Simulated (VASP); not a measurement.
# SnSeS (P3m1) in VASP: further runs, part 2 of 2

VASP 6.6.1. Earlier steps stand in the parts before.

## 3. Single point, PBEsol (strain -0.080 along x and y, +0.040 along z)

Contents of INCAR:

```
  PREC = Accurate
  ENCUT = 500
  EDIFF = 1E-6
  ISMEAR = 0
  SIGMA = 0.05
  LREAL = False
  LASPH = True
  NELM = 120
  ALGO = Normal
  ISIF = 2
  LWAVE = False
  LCHARG = False
  GGA = PS
  NBANDS = 20
  GGA_COMPAT = False
```

Contents of KPOINTS:

```
Automatic mesh
0
Gamma
  9 9 4
```

Contents of POSCAR:

```
SnSeS
1.0
    3.4593864932      0.0000000000      0.0000000000
   -1.7296932466      2.9959165846      0.0000000000
    0.0000000000      0.0000000000      6.6185860104
Sn Se S
1 1 1
Direct
    0.3333333333      0.6666666667      0.0076460600
    0.0000000000      0.0000000000      0.7577104000
    0.6666666667      0.3333333333      0.2346445400
```

Potentials or basis: VASP PAW PBE potentials, release 64 (Sn_d, Se, S).

Launch:

```
$ cat potpaw_PBE.64/Sn_d/POTCAR potpaw_PBE.64/Se/POTCAR potpaw_PBE.64/S/POTCAR > POTCAR
$ mpirun -np 1 vasp_std > vasp.out
```

OUTCAR:

```text
PREC = Accurate
   ENCUT = 500
   EDIFF = 1E-6
   ISMEAR = 0
   LREAL = False
   LASPH = True
   NELM = 120
   ISIF = 2
   GGA = PS

 ion  position               nearest neighbor table
   1  0.333  0.667  0.008-   3 2.50   3 2.50   3 2.50   2 2.59   2 2.59   2 2.59
   2  0.000  0.000  0.758-   1 2.59   1 2.59   1 2.59
   3  0.667  0.333  0.235-   1 2.50   1 2.50   1 2.50

  LATTYP: Found a hexagonal cell.
 ALAT       =     3.4593864932
 C/A-ratio  =     1.9132253720

  Lattice vectors:

 A1 = (   3.4593864932,   0.0000000000,   0.0000000000)
 A2 = (  -1.7296932466,   2.9959165846,   0.0000000000)
 A3 = (   0.0000000000,   0.0000000000,   6.6185860104)

Analysis of symmetry for initial positions (statically):
=====================================================================
 Subroutine PRICEL returns:
 Original cell was already a primitive cell.

 Routine SETGRP: Setting up the symmetry group for a
 hexagonal supercell.

 Subroutine GETGRP returns: Found  6 space group operations
 (whereof  6 operations were pure point group operations)
 out of a pool of 24 trial point group operations.

The static configuration has the point symmetry C_3v.

Analysis of symmetry for dynamics (positions and initial velocities):
=====================================================================
 Subroutine PRICEL returns:
 Original cell was already a primitive cell.

 Routine SETGRP: Setting up the symmetry group for a
 hexagonal supercell.

 Subroutine GETGRP returns: Found  6 space group operations
 (whereof  6 operations were pure point group operations)
 out of a pool of 24 trial point group operations.

The dynamic configuration has the point symmetry C_3v.

 Subroutine INISYM returns: Found  6 space group operations
 (whereof  6 operations are pure point group operations),
[... 112 lines left out ...]
   EFERMI =   0.00;   METHOD = LEGACY
   ISMEAR =     0;   SIGMA  =   0.05  broadening in eV -4-tet -1-fermi 0-gaus
   EFERMI_NEDOS =   21; number of points for ismear=-14 and -15
   IALGO  =     38    algorithm
   IMIX   =      4    mixing-type and parameters
     AMIX     =   0.40;   BMIX     =  1.00
     AMIX_MAG =   1.60;   BMIX_MAG =  1.00
  volume/ion in A,a.u.               =      22.87       154.30
  Fermi-wavevector in a.u.,A,eV,Ry     =   1.184772  2.238894 19.098274  1.403684
  Thomas-Fermi vector in A             =   2.320979
   LORBIT       =      0    0 simple, 1 ext, 2 COOP (PROOUT), +10 PAW based schemes
   GGA     = PS    functional components
   LHFCALC =     F    Hartree Fock is set to
   AEXX    =    0.0000 exact exchange contribution
   IVDW    =     0    specifies the selected vdW correction
   LEPSILON=     F    determine dielectric tensor
   LRPA    =     F    only Hartree local field effects (RPA)
 non-spin polarized calculation
 Gauss-broadening in eV      SIGMA  =   0.05
  energy-cutoff  :      500.00
  volume of cell :       68.60
 maximum number of plane-waves:      1753
 NGX is ok and might be reduce to    28
   NGX = 13   NGY = 13   NGZ = 25

 number of electron      25.9999999 magnetization

 Free energy of the ion-electron system (eV)
  ---------------------------------------------------
  ext. energy  EPLUGINS =         0.00000000
  ---------------------------------------------------
  free energy    TOTEN  =       -13.14697777 eV

  energy without entropy =      -13.14697777  energy(sigma->0) =      -13.14697777

 E-fermi :   5.8514     XC(G=0):  -9.8631

 val. band max:        5.6763871069   @ k =   0.0000   0.0000   0.5000
 cond. band min:       6.0324292285   @ k =   0.4444  -0.0000   0.5000
 fundamental gap:      0.3560421217
 Fermi energy:         5.8513887885

 k-point     1 :       0.0000    0.0000    0.0000
  band No.  band energies     occupation
      1     -16.1718      2.00000
      2     -16.1718      2.00000
      3     -16.0898      2.00000
      4     -16.0470      2.00000
      5     -16.0470      2.00000
      6      -9.8242      2.00000
[... 541 lines left out ...]
     19      13.3555      0.00000
     20      14.2920      0.00000

 [... further k-points ...]

------------------------ aborting loop because EDIFF is reached ----------------------------------------

  FORCE on cell =-STRESS in cart. coord.  units (eV):
  Direction    XX          YY          ZZ          XY          YZ          ZX
  --------------------------------------------------------------------------------------
  -------------------------------------------------------------------------------------
  Total        6.4485938      6.4485938      1.8323874      0.0000000      0.0000000      0.0000000
  in kB      150.6196332    150.6196332     42.7990246      0.0000000      0.0000000      0.0000000
  external PRESSURE =     114.6794303 kB  Pullay stress =       0.0000000 kB

 VOLUME and BASIS-vectors are now :
 -----------------------------------------------------------------------------
  energy-cutoff  :      500.00
  volume of cell :       68.60
      direct lattice vectors                 reciprocal lattice vectors
     3.459386493  0.000000000  0.000000000     0.289068597  0.166893832  0.000000000
    -1.729693247  2.995916585  0.000000000     0.000000000  0.333787665  0.000000000
     0.000000000  0.000000000  6.618586010     0.000000000  0.000000000  0.151089674

 POSITION                                       TOTAL-FORCE (eV/Angst)
 -----------------------------------------------------------------------------------
     -0.00000      1.99728      0.05061         0.000000      0.000000     -0.007623
      0.00000      0.00000      5.01497         0.000000     -0.000000     -0.616036
      1.72969      0.99864      1.55302        -0.000000     -0.000000      0.623658
 -----------------------------------------------------------------------------------
    total drift:                               -0.000000      0.000000     -0.000207

  FREE ENERGIE OF THE ION-ELECTRON SYSTEM (eV)
  ---------------------------------------------------
  free  energy   TOTEN  =       -13.1469777721 eV

  energy  without entropy=      -13.1469777700  energy(sigma->0) =      -13.14697777
```

OSZICAR:

```text
N       E                     dE             d eps       ncg     rms          rms(c)
DAV:   1     0.213817815171E+03    0.21382E+03   -0.12469E+04  1772   0.155E+03
DAV:   2     0.116445643695E+02   -0.20217E+03   -0.19426E+03  1820   0.408E+02
DAV:   3    -0.127090337525E+02   -0.24354E+02   -0.23889E+02  2096   0.119E+02
DAV:   4    -0.135190347512E+02   -0.81000E+00   -0.80863E+00  2108   0.231E+01
DAV:   5    -0.135368841720E+02   -0.17849E-01   -0.17848E-01  2272   0.364E+00    0.848E+00
DAV:   6    -0.132003186996E+02    0.33657E+00   -0.56188E-01  2644   0.905E+00    0.553E+00
DAV:   7    -0.131498623312E+02    0.50456E-01   -0.27017E-01  2252   0.398E+00    0.103E+00
DAV:   8    -0.131470893931E+02    0.27729E-02   -0.29278E-02  2316   0.171E+00    0.581E-01
DAV:   9    -0.131469665686E+02    0.12282E-03   -0.25020E-03  2000   0.348E-01    0.154E-01
DAV:  10    -0.131469500258E+02    0.16543E-04   -0.32327E-04  2276   0.135E-01    0.677E-02
DAV:  11    -0.131469779592E+02   -0.27933E-04   -0.81179E-05  1900   0.515E-02    0.196E-02
DAV:  12    -0.131469777721E+02    0.18710E-06   -0.29335E-06  2132   0.121E-02
   1 F= -.13146978E+02 E0= -.13146978E+02  d E =-.211648E-08
```

Wall time 38 s (1 thread of Intel Xeon 8481C, shared host); peak memory 0.22 GiB.

What came out:

```
Free energy            : -13.1470 eV
Pressure               : 11.5 GPa
Largest force          : 0.624 eV/Å
Band gap on the k mesh : 0.36 eV (least direct gap 1.34 eV)
```

Forces in eV/Å, atoms in the order of the input:
```
Sn   0.000  0.000 -0.008
Se   0.000  0.000 -0.616
S    0.000  0.000  0.624
```

Caveat: the cell differs from its parent crystal (strain -0.080 along x and y, +0.040 along z); the stress differs along the axes, from 4 to 15 GPa; semilocal functionals underestimate gaps, and a narrow one can read as zero; the PAW data sets were made with another functional, which shifts forces and pressure a little; spin-orbit coupling is left out, which moves the levels of the heavy elements; this functional lacks dispersion, which binds layers or chains, so the pressure and a relaxed spacing across them are unreliable.
